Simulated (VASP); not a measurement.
# NbAu2 (P1) in VASP: a series of runs

Runs on NbAu2. Level: PBEsol. Tasks: single point, relaxation of cell and atoms.

Program: VASP 6.6.1. These are calculated values, not measurements. Logs are shortened: lines on timing, memory, paths and dates and some standing lists are left out, and cuts for length are marked.

## Step 1: The cell of the first run

The typed cell holds 3 atoms: a = 4.638 Å, b = 4.610 Å, c = 2.724 Å, α = 89.38°, β = 90.93°, γ = 120.26°.

## Step 2: Single point, PBEsol

Input file INCAR:

```
SYSTEM = NbAu2
  PREC = Accurate
  ENCUT = 500
  EDIFF = 1E-6
  ISMEAR = 0
  SIGMA = 0.1
  LREAL = .FALSE.
  LASPH = .TRUE.
  NELM = 120
  ALGO = Normal
  ISIF = 2
  LWAVE = .FALSE.
  LCHARG = .TRUE.
  GGA = PS
  LELF = .TRUE.
  LVHAR = .TRUE.
  NBANDS = 24
  GGA_COMPAT = .FALSE.
```

Input file KPOINTS:

```
regular mesh
0
G
  4 4 6
  0 0 0
```

Input file POSCAR:

```
NbAu2
1.0
    4.6376829816     -0.0288322757     -0.0079083748
   -2.2986680342      3.9963589156     -0.0057372712
   -0.0395281664      0.0150845845      2.7233695606
Nb Au
1 2
Direct
    0.0185013011     -0.0070024052      0.0007239742
    0.3327090126      0.6548102262      0.5000455641
    0.6534695179      0.3069622127      0.5224483384
```

Potentials or basis: VASP PAW PBE potentials, release 64 (Nb_sv, Au).

Run with:

```
> cat potpaw_PBE.64/Nb_sv/POTCAR potpaw_PBE.64/Au/POTCAR > POTCAR
> mpirun -np 1 vasp_std > vasp.out
```

OUTCAR:

```text
SYSTEM = NbAu2
   PREC = Accurate
   ENCUT = 500
   EDIFF = 1E-6
   ISMEAR = 0
   LREAL = .FALSE.
   LASPH = .TRUE.
   NELM = 120
   ISIF = 2
   GGA = PS

 ion  position               nearest neighbor table
   1  0.019  0.993  0.001-   3 2.87   3 2.90   2 2.93   2 2.96   2 2.97   2 2.97   3 3.00   3 3.03
                             2 3.05   3 3.08   2 3.08   3 3.09
   2  0.333  0.655  0.500-   3 2.60   3 2.68   3 2.72   1 2.93   1 2.96   1 2.97   1 2.97   1 3.05
                             1 3.08
   3  0.653  0.307  0.522-   2 2.60   2 2.68   2 2.72   1 2.87   1 2.90   1 3.00   1 3.03   1 3.08
                             1 3.09

  LATTYP: Found a triclinic cell.
 ALAT       =     5.3799968111
 B/A-ratio  =     1.4803003840
 C/A-ratio  =     0.5062639026
 COS(alpha) =     0.0030311425
 COS(beta)  =     0.5155122700
 COS(gamma) =     0.7421789282

  Lattice vectors:

 A1 = (   2.3381962006,  -4.0114435001,  -2.7176322894)
 A2 = (  -0.0403469132,  -7.9638855555,   0.0193829172)
 A3 = (   0.0395281664,  -0.0150845845,  -2.7233695606)

Analysis of symmetry for initial positions (statically):
=====================================================================
 Subroutine PRICEL returns:
 Original cell was already a primitive cell.

 Routine SETGRP: Setting up the symmetry group for a
 triclinic supercell.

 Subroutine GETGRP returns: Found  1 space group operations
 (whereof  1 operations were pure point group operations)
 out of a pool of  2 trial point group operations.

The static configuration has the point symmetry C_1 .

Analysis of symmetry for dynamics (positions and initial velocities):
=====================================================================
 Subroutine PRICEL returns:
 Original cell was already a primitive cell.

 Routine SETGRP: Setting up the symmetry group for a
 triclinic supercell.

 Subroutine GETGRP returns: Found  1 space group operations
 (whereof  1 operations were pure point group operations)
 out of a pool of  2 trial point group operations.

The dynamic configuration has the point symmetry C_1 .

 Subroutine INISYM returns: Found  1 space group operations
 (whereof  1 operations are pure point group operations),
 and found     1 'primitive' translations

----------------------------------------------------------------------------------------

                                     Primitive cell

  volume of cell :      50.2934

  direct lattice vectors                    reciprocal lattice vectors
     4.637682982 -0.028832276 -0.007908375     0.216402961  0.124476466  0.002451499
    -2.298668034  3.996358916 -0.005737271     0.001558884  0.251122466 -0.001368326
    -0.039528166  0.015084584  2.723369561     0.000631695  0.000890501  0.367196414

  length of vectors
     4.637779348  4.610291990  2.723698182     0.249661053  0.251131033  0.367198037

  position of ions in fractional coordinates (direct lattice)
     0.018501301  0.992997595  0.000723974
     0.332709013  0.654810226  0.500045564
     0.653469518  0.306962213  0.522448338

  ion indices of the primitive-cell ions
   primitive index   ion index
                 1           1
                 2           2
                 3           3

----------------------------------------------------------------------------------------

 KPOINTS: regular mesh

Automatic generation of k-mesh.
 Grid dimensions read from file:
 generate k-points for:    4    4    6

 Generating k-lattice:

  Cartesian coordinates                     Fractional coordinates (reciprocal lattice)
     0.054100740  0.031119116  0.000612875     0.250000000 -0.000000000  0.000000000
     0.000389721  0.062780617 -0.000342082     0.000000000  0.250000000  0.000000000
     0.000105283  0.000148417  0.061199402    -0.000000000  0.000000000  0.166666667

  Length of vectors
     0.062415263  0.062782758  0.061199673

  Shift w.r.t. Gamma in fractional coordinates (k-lattice)
     0.000000000  0.000000000  0.000000000

 Subroutine IBZKPT returns following result:
 ===========================================

 Found     52 irreducible k-points:

 Following reciprocal coordinates:
            Coordinates               Weight
  0.000000  0.000000  0.000000      1.000000
  0.250000 -0.000000  0.000000      2.000000
  0.500000 -0.000000  0.000000      1.000000
  0.000000  0.250000 -0.000000      2.000000
  0.250000  0.250000  0.000000      2.000000
  0.500000  0.250000  0.000000      2.000000
[... 16 lines left out ...]
  0.000000 -0.250000  0.166667      2.000000
  0.250000 -0.250000  0.166667      2.000000
 [... further k-points ...]
   k-points           NKPTS =     52   k-points in BZ     NKDIM =     52   number of bands    NBANDS=     24
   number of dos      NEDOS =    301   number of ions     NIONS =      3
   total plane-waves  NPLWV =  25920
   dimension x,y,z NGX =    36 NGY =   36 NGZ =   20
   dimension x,y,z NGXF=    72 NGYF=   72 NGZF=   40
   ions per type =               1   2
   NGX,Y,Z   is equivalent  to a cutoff of  12.90, 12.98, 12.21 a.u.
   NGXF,Y,Z  is equivalent  to a cutoff of  25.81, 25.96, 24.41 a.u.
 SYSTEM =  NbAu2
   PREC   = accura    normal or accurate (medium, high low for compatibility)
   ISTART =      0    job   : 0-new  1-cont  2-samecut
   ICHARG =      2    charge: 1-file 2-atom 10-const
   ISPIN  =      1    spin polarized calculation?
   LNONCOLLINEAR =      F non collinear calculations
   LSORBIT =      F    spin-orbit coupling
   LASPH  =      T    aspherical Exc in radial PAW
   ENCUT  =  500.0 eV  36.75 Ry    6.06 a.u.   8.46  8.41  4.97*2*pi/ulx,y,z
   NELM   =    120;   NELMIN=  2; NELMDL= -5     # of ELM steps
   EDIFF  = 0.1E-05   stopping-criterion for ELM
   LREAL  =      F    real-space projection
   EDIFFG = 0.1E-04   stopping-criterion for IOM
   NSW    =      0    number of steps for IOM
   IBRION =     -1    ionic relax: 0-MD 1-quasi-New 2-CG
   NFREE  =      0    steps in history (QN), initial steepest desc. (CG)
   ISIF   =      2    stress and relaxation
   ISYM   =      2    0-nonsym 1-usesym 2-fastsym
   POTIM  = 0.5000    time-step for ionic-motion
   TEBEG  =    0.0;   TEEND  =   0.0 temperature during run
   PSTRESS=    0.0 pullay stress
   NELECT =      35.0000    total number of electrons
   NUPDOWN=      -1.0000    fix difference up-down
   EMIN   =  10.00;   EMAX   =-10.00  energy-range for DOS
   EFERMI =   0.00;   METHOD = LEGACY
   ISMEAR =     0;   SIGMA  =   0.10  broadening in eV -4-tet -1-fermi 0-gaus
   EFERMI_NEDOS =   21; number of points for ismear=-14 and -15
   IALGO  =     38    algorithm
   IMIX   =      4    mixing-type and parameters
     AMIX     =   0.40;   BMIX     =  1.00
     AMIX_MAG =   1.60;   BMIX_MAG =  1.00
  volume/ion in A,a.u.               =      16.76       113.13
  Fermi-wavevector in a.u.,A,eV,Ry     =   1.450754  2.741527 28.636002  2.104687
  Thomas-Fermi vector in A             =   2.568330
   LORBIT       =      0    0 simple, 1 ext, 2 COOP (PROOUT), +10 PAW based schemes
   GGA     = PS    functional components
   LHFCALC =     F    Hartree Fock is set to
   AEXX    =    0.0000 exact exchange contribution
   IVDW    =     0    specifies the selected vdW correction
   LEPSILON=     F    determine dielectric tensor
   LRPA    =     F    only Hartree local field effects (RPA)
 non-spin polarized calculation
 Gauss-broadening in eV      SIGMA  =   0.10
  energy-cutoff  :      500.00
  volume of cell :       50.29
 maximum number of plane-waves:      1298
 NGX is ok and might be reduce to    36
   NGX = 17   NGY = 17   NGZ =  9

 number of electron      34.9999994 magnetization

 Free energy of the ion-electron system (eV)
  ---------------------------------------------------
  ext. energy  EPLUGINS =         0.00000000
  ---------------------------------------------------
  free energy    TOTEN  =       -19.40120293 eV

  energy without entropy =      -19.40120273  energy(sigma->0) =      -19.40120283

 E-fermi :  11.0176     XC(G=0): -13.0084

 val. band max:       10.7117392655   @ k =   0.2500   0.5000   0.5000
 cond. band min:      11.3120889365   @ k =   0.0000   0.0000   0.5000
 fundamental gap:      0.6003496710
 Fermi energy:        11.0176093419

 k-point     1 :       0.0000    0.0000    0.0000
  band No.  band energies     occupation
      1     -44.2534      2.00000
      2     -20.4408      2.00000
      3     -20.4301      2.00000
      4     -19.3827      2.00000
      5       1.2711      2.00000
      6       3.7447      2.00000
[... 16 lines left out ...]
     23      17.4229      0.00000
     24      18.6007      0.00000

 k-point     2 :       0.2500   -0.0000    0.0000
  band No.  band energies     occupation
      1     -44.2530      2.00000
      2     -20.4469      2.00000
      3     -20.4305      2.00000
      4     -19.3830      2.00000
      5       1.9704      2.00000
      6       3.9482      2.00000
[... 16 lines left out ...]
     23      15.7845      0.00000
     24      19.5506      0.00000

 k-point     3 :       0.5000   -0.0000    0.0000
  band No.  band energies     occupation
      1     -44.2527      2.00000
      2     -20.4531      2.00000
      3     -20.4306      2.00000
      4     -19.3834      2.00000
      5       3.0810      2.00000
      6       3.4248      2.00000
[... 16 lines left out ...]
     23      17.0849      0.00000
     24      21.7774      0.00000
[... 514 lines left out ...]
 k-point    23 :       0.0000   -0.2500    0.1667
  band No.  band energies     occupation
      1     -44.2105      2.00000
      2     -20.3999      2.00000
      3     -20.3941      2.00000
      4     -19.7396      2.00000
      5       2.6523      2.00000
      6       4.3144      2.00000
[... 16 lines left out ...]
     23      16.1587      0.00000
     24      19.4788      0.00000

 k-point    24 :       0.2500   -0.2500    0.1667
  band No.  band energies     occupation
      1     -44.2104      2.00000
      2     -20.4036      2.00000
      3     -20.3904      2.00000
      4     -19.7397      2.00000
      5       2.6462      2.00000
      6       4.3543      2.00000
[... 16 lines left out ...]
     23      16.2862      0.00000
     24      19.5723      0.00000

 [... further k-points ...]

------------------------ aborting loop because EDIFF is reached ----------------------------------------

  FORCE on cell =-STRESS in cart. coord.  units (eV):
  Direction    XX          YY          ZZ          XY          YZ          ZX
  --------------------------------------------------------------------------------------
  -------------------------------------------------------------------------------------
  Total       -0.6538359      1.2211377      0.1339793     -0.1353585     -0.0343356      0.2279023
  in kB      -20.8289819     38.9012797      4.2681233     -4.3120587     -1.0938141      7.2601901
  external PRESSURE =       7.4468070 kB  Pullay stress =       0.0000000 kB

 VOLUME and BASIS-vectors are now :
 -----------------------------------------------------------------------------
  energy-cutoff  :      500.00
  volume of cell :       50.29
      direct lattice vectors                 reciprocal lattice vectors
     4.637682982 -0.028832276 -0.007908375     0.216402961  0.124476466  0.002451499
    -2.298668034  3.996358916 -0.005737271     0.001558884  0.251122466 -0.001368326
    -0.039528166  0.015084584  2.723369561     0.000631695  0.000890501  0.367196414

 POSITION                                       TOTAL-FORCE (eV/Angst)
 -----------------------------------------------------------------------------------
     -2.19680      3.96785     -0.00387        -0.675319     -0.354067      0.080139
      0.01804      2.61481      1.35542         0.068581     -0.670532      0.045373
      2.30433      1.21577      1.41589         0.606737      1.024599     -0.125511
 -----------------------------------------------------------------------------------
    total drift:                                0.000139      0.000063      0.000007

  FREE ENERGIE OF THE ION-ELECTRON SYSTEM (eV)
  ---------------------------------------------------
  free  energy   TOTEN  =       -19.4012029329 eV

  energy  without entropy=      -19.4012027272  energy(sigma->0) =      -19.40120283
```

Wall time 21 s (1 thread of Intel Xeon 6975P-C (Granite Rapids), shared host); peak memory 0.2 GiB.

Results:

```yaml
Free_energy: -19.4012 eV
Pressure: 0.7 GPa
Largest_force: 1.197 eV/Å
Band_gap_on_the_k_mesh: zero (an odd number of electrons rules out a gap without spin polarisation)
```

Forces in eV/Å, atoms in the order of the input:
```
Nb  -0.675 -0.354  0.080
Au   0.069 -0.671  0.045
Au   0.607  1.025 -0.126
```

Caveat: the k points lie up to 0.39 Å⁻¹ apart, too coarse for converged energies and pressures of a metal; the PAW data sets were made with another functional, which shifts forces and pressure a little; spin-orbit coupling is left out, which moves the levels of the heavy elements.

## Step 3: Relaxation of cell and atoms, PBEsol

Input file INCAR:

```
  PREC = Accurate
  ENCUT = 500
  EDIFF = 1E-7
  ISMEAR = 0
  SIGMA = 0.1
  LREAL = False
  LASPH = True
  NELM = 120
  ALGO = Normal
  ISIF = 3
  LWAVE = False
  LCHARG = False
  GGA = PS
  IBRION = 2
  NSW = 100
  EDIFFG = -0.05
  GGA_COMPAT = False
  NELMIN = 4
```

Input file KPOINTS:

```
Automatic mesh
0
Gamma
  6 6 8
```

POSCAR is that of step 2.

Potentials or basis: VASP PAW PBE potentials, release 64 (Nb_sv, Au).

Run with:

```
> cat potpaw_PBE.64/Nb_sv/POTCAR potpaw_PBE.64/Au/POTCAR > POTCAR
> mpirun -np 1 vasp_std > vasp.out
```

It took 6.9 min on 1 thread of Intel Xeon 6975P-C (Granite Rapids), shared host; peak memory 0.28 GiB.

The run converged. Its results:

```
Free energy                           : -19.3534 eV
Relaxed volume                        : 16.79 Å³/atom
Relaxed cell                          : a = 4.612 Å, b = 4.617 Å, c = 2.732 Å, α = 90.02°, β = 89.93°, γ = 119.99°
Space group after relaxing (to 0.1 Å) : P6/mmm (No. 191)
Energy gained by relaxing             : 23.9 meV/atom
Ionic steps                           : 12
Pressure after relaxing               : 0.1 GPa
Largest force after relaxing          : 0.032 eV/Å
Band gap on the k mesh                : zero (an odd number of electrons rules out a gap without spin polarisation)
```

Forces in eV/Å, atoms in the order of the input:
```
Nb   0.010  0.007  0.007
Au  -0.015 -0.002  0.025
Au   0.005 -0.005 -0.032
```

Stress tensor (GPa, compression positive):
```
 0.17  0.01 -0.05
 0.01 -0.04 -0.01
-0.05 -0.01  0.18
```

Step by step:
| step | energy change (eV) | largest force (eV/Å) | pressure (GPa) | volume (Å³) |
| --- | --- | --- | --- | --- |
| 1 | 0.0000 | 1.1687 | 1.45 | 50.29 |
| 2 | -0.0349 | 0.5242 | -3.55 | 51.40 |
| 3 | -0.0472 | 0.4417 | -2.10 | 51.01 |
| 4 | -0.0587 | 0.3206 | 2.77 | 49.77 |
| 5 | -0.0610 | 0.2810 | 1.30 | 50.12 |
| 6 | -0.0704 | 0.0842 | 0.12 | 50.38 |
| 7 | -0.0704 | 0.0827 | 0.15 | 50.37 |
| 8 | -0.0709 | 0.0682 | -0.30 | 50.48 |
| 9 | -0.0709 | 0.0687 | -0.34 | 50.49 |
| 10 | -0.0713 | 0.0618 | 0.00 | 50.40 |
| 11 | -0.0714 | 0.0587 | 0.23 | 50.35 |
| 12 | -0.0718 | 0.0323 | 0.10 | 50.38 |

Final structure:
```cif
data_structure
_symmetry_space_group_name_H-M 'P 1'
_symmetry_Int_Tables_number 1
_cell_length_a 4.6119
_cell_length_b 4.6170
_cell_length_c 2.7315
_cell_angle_alpha 90.019
_cell_angle_beta 89.932
_cell_angle_gamma 119.988
_cell_volume 50.38
loop_
_atom_site_label
_atom_site_type_symbol
_atom_site_fract_x
_atom_site_fract_y
_atom_site_fract_z
_atom_site_occupancy
Nb1 Nb 0.00125 0.98474 0.00724 1
Au1 Au 0.33524 0.65180 0.50365 1
Au2 Au 0.66819 0.31822 0.51233 1
```

Levels at points of the mesh, in eV from the Fermi level:
```
           k point  band 15  band 16  band 17  band 18  band 19  band 20
(0.00, 0.00, 0.00)    -3.50    -2.55    -2.34    -2.33     2.66     2.66
(0.50, 0.00, 0.00)    -3.22    -2.96    -2.41    -0.87     0.45     0.59
(0.00, 0.50, 0.00)    -3.22    -2.95    -2.41    -0.85     0.46     0.59
(0.50, 0.50, 0.00)    -3.22    -2.95    -2.41    -0.86     0.45     0.59
(0.00, 0.00, 0.50)    -1.99     0.02     0.03     0.24     1.58     1.58
(0.50, 0.00, 0.50)    -2.60    -1.18    -1.11     0.29     0.74     1.14
(0.00, 0.50, 0.50)    -2.59    -1.18    -1.10     0.28     0.74     1.15
(0.50, 0.50, 0.50)    -2.59    -1.18    -1.11     0.29     0.74     1.14
```

Caveat: the PAW data sets were made with another functional, which shifts forces and pressure a little; spin-orbit coupling is left out, which moves the levels of the heavy elements; the relaxation stopped at a loose force limit of 0.05 eV/Å, so its end isn't a converged minimum.

The gap in the log of VASP goes by the Fermi energy; the results here count the filled bands.